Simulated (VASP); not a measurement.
# A vacancy on the Zn site in a supercell of ZnCu2SnS4, part 6 of 7

Wanted: what a vacancy on the Zn site costs in ZnCu2SnS4 and how the lattice relaxes round it. The start is a cell from a database of measured crystal structures.

VASP 6.6.1, plane waves and PAW; the level of theory is named at each step.

So far. Step 5 (Reference Zn): The run ended after 9 ionic steps, 0.027 eV below its first step, once forces and stress met EDIFFG = -0.02. Step 5 (Reference Zn): Energy at zero smearing: -17.77852 eV.

### Step 7. Relax the defect, with spin

This step: r2SCAN, spin-polarised, with small moments to start from; plane waves and PAW (Sn, Zn, Cu, S) (VASP 6.6.1).

The run without spin left next to no gap between filled and empty levels, or none was read from it, so the cell relaxes again with spin allowed, from small moments on four atoms at or near the defect.

INCAR reads:

```
SYSTEM = Zn3Cu8Sn4S16
PREC = Normal
ENCUT = 300
EDIFF = 1E-05
NELM = 120
ISMEAR = 0
SIGMA = 0.05
LREAL = Auto
ALGO = Normal
METAGGA = R2SCAN
LASPH = .TRUE.
NBANDS = 140
ISPIN = 2
MAGMOM = 0 0 0 0 0 0 0 0 0 0 0 0 0 0 0 0.6 0 0 0 0 0 0 0.6 0 0 0.6 0 0 0.6 0 0
LMAXMIX = 4
LORBIT = 11
LWAVE = True
LCHARG = .FALSE.
KPAR = 4
IBRION = 2
NSW = 40
ISIF = 2
EDIFFG = -0.03
POTIM = 0.4
MAXMIX = 40
ISYM = 0
```

POSCAR reads:

```
Zn3Cu8Sn4S16
1.0
    0.0000000000      0.0000000000     10.7930530168
    5.4099877320     -5.4099897274      0.0000000000
    5.4099897274      5.4099877320    -10.7930530168
Sn Zn Cu S
4 3 8 16
Direct
    0.5053011219      0.0005211509      0.0109988519
    0.5073286921      0.0091279727      0.5006872312
    0.0053019657      0.4899209387      0.9991929863
    0.9838329852      0.4968868117      0.4889499048
    0.5009573737      0.2493147329      0.7501411816
    0.0027286434      0.7507856630      0.2499140641
    0.0023609340      0.7502529082      0.7500793806
    0.5077763108      0.7436551433      0.2492524696
    0.4980398047      0.7506477708      0.7483133763
    0.9987610909      0.2555414702      0.2496444601
    0.9938604398      0.2550788509      0.7524094504
    0.9988676672      0.0077174890      0.9988981051
    0.9905611539      0.9928406861      0.4921849351
    0.5071667161      0.5065782727      0.0072458225
    0.5042255789      0.4913782527      0.5032495547
    0.6308562435      0.9979367316      0.2650661040
    0.6302529335      0.9951977429      0.7590766762
    0.1336783428      0.4973358931      0.2604397053
    0.1320875236      0.4960638331      0.7591894553
    0.6257536205      0.7396465603      0.4967210535
    0.6266416668      0.7427517424      0.9962707158
    0.1249599614      0.2364864846      0.4969072462
    0.1364951535      0.2345356019      0.0033629456
    0.1131581004      0.0057814955      0.2412260231
    0.1136043880      0.0048428685      0.7415243664
    0.6012423715      0.4930466148      0.2340703675
    0.6114512614      0.5038541792      0.7410000232
    0.6307899457      0.2612119417      0.0027909202
    0.6333079055      0.2646752696      0.4991229471
    0.1318414066      0.7587708572      0.0032718744
    0.1321657871      0.7563132397      0.5027313819
```

KPOINTS reads:

```
Automatic mesh
0
Gamma
2 2 2
0 0 0
```

PAW data sets: Sn, Zn, Cu and S (PBE family, release 64).

Run with:

```
$ mpirun -np 4 vasp_std
```

The program printed:

```text
[... set-up lines as in an earlier step ...]
 entering main loop
       N       E                     dE             d eps       ncg     rms          rms(c)
DAV:   1     0.166536656005E+04    0.16654E+04   -0.70548E+04  4480   0.124E+03
DAV:   2    -0.491506506981E+02   -0.17145E+04   -0.16458E+04  4572   0.361E+02
DAV:   3    -0.374524118773E+03   -0.32537E+03   -0.31344E+03  5964   0.174E+02
DAV:   4    -0.406902151453E+03   -0.32378E+02   -0.31784E+02  6960   0.636E+01
DAV:   5    -0.407649970018E+03   -0.74782E+00   -0.74278E+00  6936   0.118E+01    0.358E+01
DAV:   6    -0.368252321277E+03    0.39398E+02   -0.23144E+02  6056   0.145E+02    0.303E+01
DAV:   7    -0.355239682260E+03    0.13013E+02   -0.53461E+01  6224   0.106E+02    0.194E+01
DAV:   8    -0.357485988372E+03   -0.22463E+01   -0.32445E+01  7264   0.521E+01    0.115E+01
DAV:   9    -0.356465410851E+03    0.10206E+01   -0.91105E+00  6416   0.393E+01    0.633E+00
DAV:  10    -0.356318089687E+03    0.14732E+00   -0.51560E+00  6240   0.278E+01    0.253E+00
DAV:  11    -0.356320782645E+03   -0.26930E-02   -0.61999E-01  6696   0.994E+00    0.142E+00
DAV:  12    -0.356324542318E+03   -0.37597E-02   -0.13627E-01  6360   0.522E+00    0.104E+00
DAV:  13    -0.356330187104E+03   -0.56448E-02   -0.66779E-02  6704   0.366E+00    0.823E-01
DAV:  14    -0.356331338537E+03   -0.11514E-02   -0.37290E-02  6712   0.299E+00    0.620E-01
DAV:  15    -0.356329174597E+03    0.21639E-02   -0.15641E-02  6296   0.177E+00    0.390E-01
DAV:  16    -0.356328197304E+03    0.97729E-03   -0.67898E-03  6304   0.120E+00    0.256E-01
DAV:  17    -0.356327732182E+03    0.46512E-03   -0.38611E-03  6936   0.735E-01    0.127E-01
DAV:  18    -0.356327667280E+03    0.64903E-04   -0.16520E-03  6680   0.477E-01    0.769E-02
DAV:  19    -0.356327624351E+03    0.42928E-04   -0.54460E-04  5560   0.272E-01    0.391E-02
DAV:  20    -0.356327613783E+03    0.10568E-04   -0.13377E-04  4984   0.121E-01    0.272E-02
DAV:  21    -0.356327611930E+03    0.18528E-05   -0.54200E-05  3624   0.108E-01
   1 F= -.35632761E+03 E0= -.35632183E+03  d E =-.356328E+03  mag=     0.6274
 curvature:   0.00 expect dE= 0.000E+00 dE for cont linesearch  0.000E+00
 trial: gam= 0.00000 g(F)=  0.504E-03 g(S)=  0.000E+00 ort = 0.000E+00 (trialstep = 0.100E+01)
 search vector abs. value=  0.504E-03
 bond charge predicted
       N       E                     dE             d eps       ncg     rms          rms(c)
DAV:   1    -0.356327764534E+03   -0.15075E-03   -0.29137E-02  4608   0.450E-01    0.815E-02
DAV:   2    -0.356327968615E+03   -0.20408E-03   -0.17388E-03  6880   0.174E-01    0.272E-02
DAV:   3    -0.356327959526E+03    0.90891E-05   -0.56886E-05  4624   0.914E-02
   2 F= -.35632796E+03 E0= -.35632220E+03  d E =-.347596E-03  mag=     0.6281
[...]
3 F= -.35632801E+03 E0= -.35632226E+03  d E =-.395732E-03  mag=     0.6297
 curvature:  -0.90 expect dE=-0.221E-03 dE for cont linesearch -0.285E-05
 trial: gam= 0.56532 g(F)=  0.245E-03 g(S)=  0.000E+00 ort =-0.399E-04 (trialstep = 0.116E+01)
 search vector abs. value=  0.361E-03
 bond charge predicted
       N       E                     dE             d eps       ncg     rms          rms(c)
DAV:   1    -0.356327945700E+03    0.62377E-04   -0.56228E-02  4632   0.620E-01    0.632E-02
DAV:   2    -0.356328223442E+03   -0.27774E-03   -0.18867E-03  6880   0.183E-01    0.307E-02
DAV:   3    -0.356328208869E+03    0.14574E-04   -0.65302E-05  4792   0.899E-02    0.193E-02
DAV:   4    -0.356328211476E+03   -0.26079E-05   -0.10342E-05  2624   0.293E-02
   4 F= -.35632821E+03 E0= -.35632248E+03  d E =-.203814E-03  mag=     0.6310
 ZBRENT: can't locate minimum, use default step
 trial-energy change:   -0.000204  1 .order   -0.000231   -0.000258   -0.000204
 step:   4.6455(harm=  5.5916)  dis= 0.00444  next Energy=  -356.328629 (dE=-0.621E-03)
 reached required accuracy - stopping structural energy minimisation
 writing wavefunctions
```

Run time: 21 min. Hardware: 4 MPI ranks of AMD EPYC 7R43, shared host; peak memory 2.7 GiB.

OUTCAR, selected parts (step 7):

```text
   k-points           NKPTS =      8   k-points in BZ     NKDIM =      8   number of bands    NBANDS=    140

   NELECT =     236.0000    total number of electrons

 E-fermi :   3.8898

 spin component 1
 k-point     1 :       0.0000    0.0000    0.0000
  band No.  band energies     occupation
    ...
    112       3.4266      1.00000
    113       3.5715      1.00000
    114       3.5759      1.00000
    115       3.6974      1.00000
    116       3.7024      1.00000
    117       4.0540      0.00000
    118       4.0646      0.00000
    119       4.1333      0.00000
    120       4.8558      0.00000
    121       5.1889      0.00000
    ...

 k-point     2 :       0.5000    0.0000   -0.0000
  band No.  band energies     occupation
    ...
    115       3.6692      1.00000
    116       3.6775      1.00000
    117       3.7763      0.99934
    118       3.8009      0.99402
    119       3.8458      0.89319
    120       5.5882      0.00000
    121       5.6005      0.00000
    122       5.6050      0.00000
    123       5.6262      0.00000
    124       7.2048      0.00000
    ...

  Total       -4.9958435     -5.0288787     -3.1328986     -0.1965256     -0.1519252     -0.1016192
  in kB      -12.6692929    -12.7530692     -7.9449267     -0.4983823     -0.3852774     -0.2577029
  external PRESSURE =     -11.1224296 kB  Pullay stress =       0.0000000 kB

 POSITION                                       TOTAL-FORCE (eV/Angst)
 -----------------------------------------------------------------------------------
      0.05990      0.05591      5.33818        -0.003645      0.014844     -0.012873
      2.75835      2.65806      0.07127        -0.010134      0.015714     -0.005722
      8.05664      2.75479    -10.72999        -0.007092     -0.003974      0.005923
      5.33429     -0.04237      5.34456         0.001122     -0.017695     -0.010800
      5.40688      2.70974     -2.68796         0.001902      0.002958      0.005617
      5.41417     -2.70966     -2.66855         0.001152     -0.000248      0.005067
      8.11740     -0.00154     -8.07036         0.000323     -0.003721     -0.000929
      5.37102     -2.67521      2.79098        -0.002313     -0.005567      0.004408
      8.11009     -0.01352     -2.70180         0.008424     -0.008330     -0.001654
      2.73162     -0.02998      8.08593        -0.003606      0.010169      0.005031
      5.45038      2.69078      2.60206         0.002997     -0.009619     -0.018945
      5.44604      5.36289      0.00003         0.002951      0.002863      0.003472
      8.03620     -2.70760      5.37967         0.011797      0.008253      0.000888
      2.77821     -2.70053      5.39577        -0.003737      0.007196     -0.002434
      5.38114      0.06369      0.01076         0.000476     -0.002896     -0.000745
      6.83257     -3.96424      3.94910        -0.013105     -0.002792      0.021949
      9.48974     -1.27663     -1.39029         0.000653      0.000682      0.002011
      4.09883     -1.28165     -1.36850         0.001476      0.004142     -0.010393
      6.79201      1.42253     -6.76688        -0.000617     -0.004919      0.001075
      6.68764     -1.31418      1.39180         0.000553     -0.003426     -0.003995
      9.40744      1.37207     -3.98810        -0.010469      0.007979      0.006102
      3.96850      1.40755     -4.01572         0.002174      0.007476      0.010485
      1.28668     -1.25120      1.43686         0.009634     -0.007325     -0.012716
      1.33714      1.27368     -1.38166        -0.004741      0.000357     -0.003746
[...]
-----------------------------------------------------------------------------------
    total drift:                                0.222836     -0.154353      0.256696

  FREE ENERGIE OF THE ION-ELECTRON SYSTEM (eV)
  ---------------------------------------------------
  free  energy   TOTEN  =      -356.3282114764 eV

  energy  without entropy=     -356.3167487830  energy(sigma->0) =     -356.32248013

 magnetization (x)
# of ion       s       p       d       tot
------------------------------------------
    1       -0.001  -0.001   0.002  -0.000
    2       -0.001  -0.001   0.002  -0.000
    3       -0.001  -0.001   0.002  -0.000
    4       -0.001  -0.001   0.002  -0.000
    5       -0.000  -0.000   0.000  -0.000
    6       -0.000  -0.000   0.000  -0.000
    7       -0.000  -0.000   0.001   0.000
    8       -0.001   0.005   0.077   0.080
    9       -0.001  -0.000   0.023   0.022
   10       -0.000  -0.000  -0.004  -0.005
   11       -0.001   0.005   0.075   0.079
   12       -0.001   0.000   0.032   0.032
   13       -0.001   0.000   0.033   0.033
   14       -0.001   0.000   0.031   0.031
   15       -0.001   0.000   0.031   0.031
   16        0.002   0.042   0.000   0.044
   17        0.000   0.010   0.000   0.010
   18        0.000   0.002   0.000   0.002
   19        0.000   0.004   0.000   0.004
   20        0.000   0.004   0.000   0.004
   21        0.000   0.009   0.000   0.010
   22        0.000   0.003   0.000   0.003
   23        0.002   0.041   0.000   0.042
[...]
--------------------------------------------------
tot         -0.001   0.231   0.308   0.537

[... 4 parts as in an earlier step ...]

[... 15 further parts left out ...]
```

No atom moved by 0.005 Å in the relaxation.

Numbers from this step:

| Item | Value |
| --- | --- |
| electronic cycles | 31 |
| electrons | 236 |
| free energy (TOTEN) | -356.3282 eV |
| energy at zero smearing | -356.3225 eV |
| Fermi energy | 3.890 eV |
| moment of the cell, from the last line of the log | 0.631 μB |

Spin moment in the PAW sphere by element, in μB:

```csv
element,atoms,mean,spread (r.m.s.),least,largest
Sn,4,0.0000,0.0000,0.0000,0.0000
Zn,3,0.0000,0.0000,0.0000,0.0000
Cu,8,0.0379,0.0267,-0.0050,0.0800
S,16,0.0147,0.0163,0.0020,0.0440
```

The atoms nearest the centre:

```csv
atom,distance (Å),spin moment in the PAW sphere (μB)
S26,2.25,0.0420
S23,2.27,0.0420
S29,2.28,0.0420
S16,2.30,0.0440
Sn4,3.73,0.0000
Sn1,3.74,0.0000
Sn2,3.74,0.0000
Sn3,3.74,0.0000
Cu8,3.78,0.0800
Cu15,3.79,0.0310
Cu12,3.80,0.0320
Cu13,3.81,0.0330
Cu11,3.81,0.0790
Cu14,3.82,0.0310
```

The run ended after 4 ionic steps, 0.001 eV below its first step, once the forces on the free atoms met EDIFFG = -0.03.

The 4 first neighbours (S) lie 2.34 Å from the site in the perfect crystal and 2.28 Å on average after the relaxation (-2.5 %).

Levels at the Fermi energy are partly filled: the carrier is shared among close levels or spread over a band.

(Continued in part 7 of 7.)

[Lines on the potential files, build, host, timing and source positions are cut from VASP's logs without a mark.]

[Logs are printed without paths, hosts, clocks, repeated set-up lines and the standing remarks that a program may print on its own settings, such as how far it seeks lower states.]

[Hosts, paths, dates, database ids (printed as entryN), source tags and the programs' standing remarks are cut or masked in the printed files.]

[In band tables of VASP the shares of atoms and orbitals are scaled to a sum of 1 inside the atoms' spheres.]

[Runs that stopped without an error message from VASP are left out.]
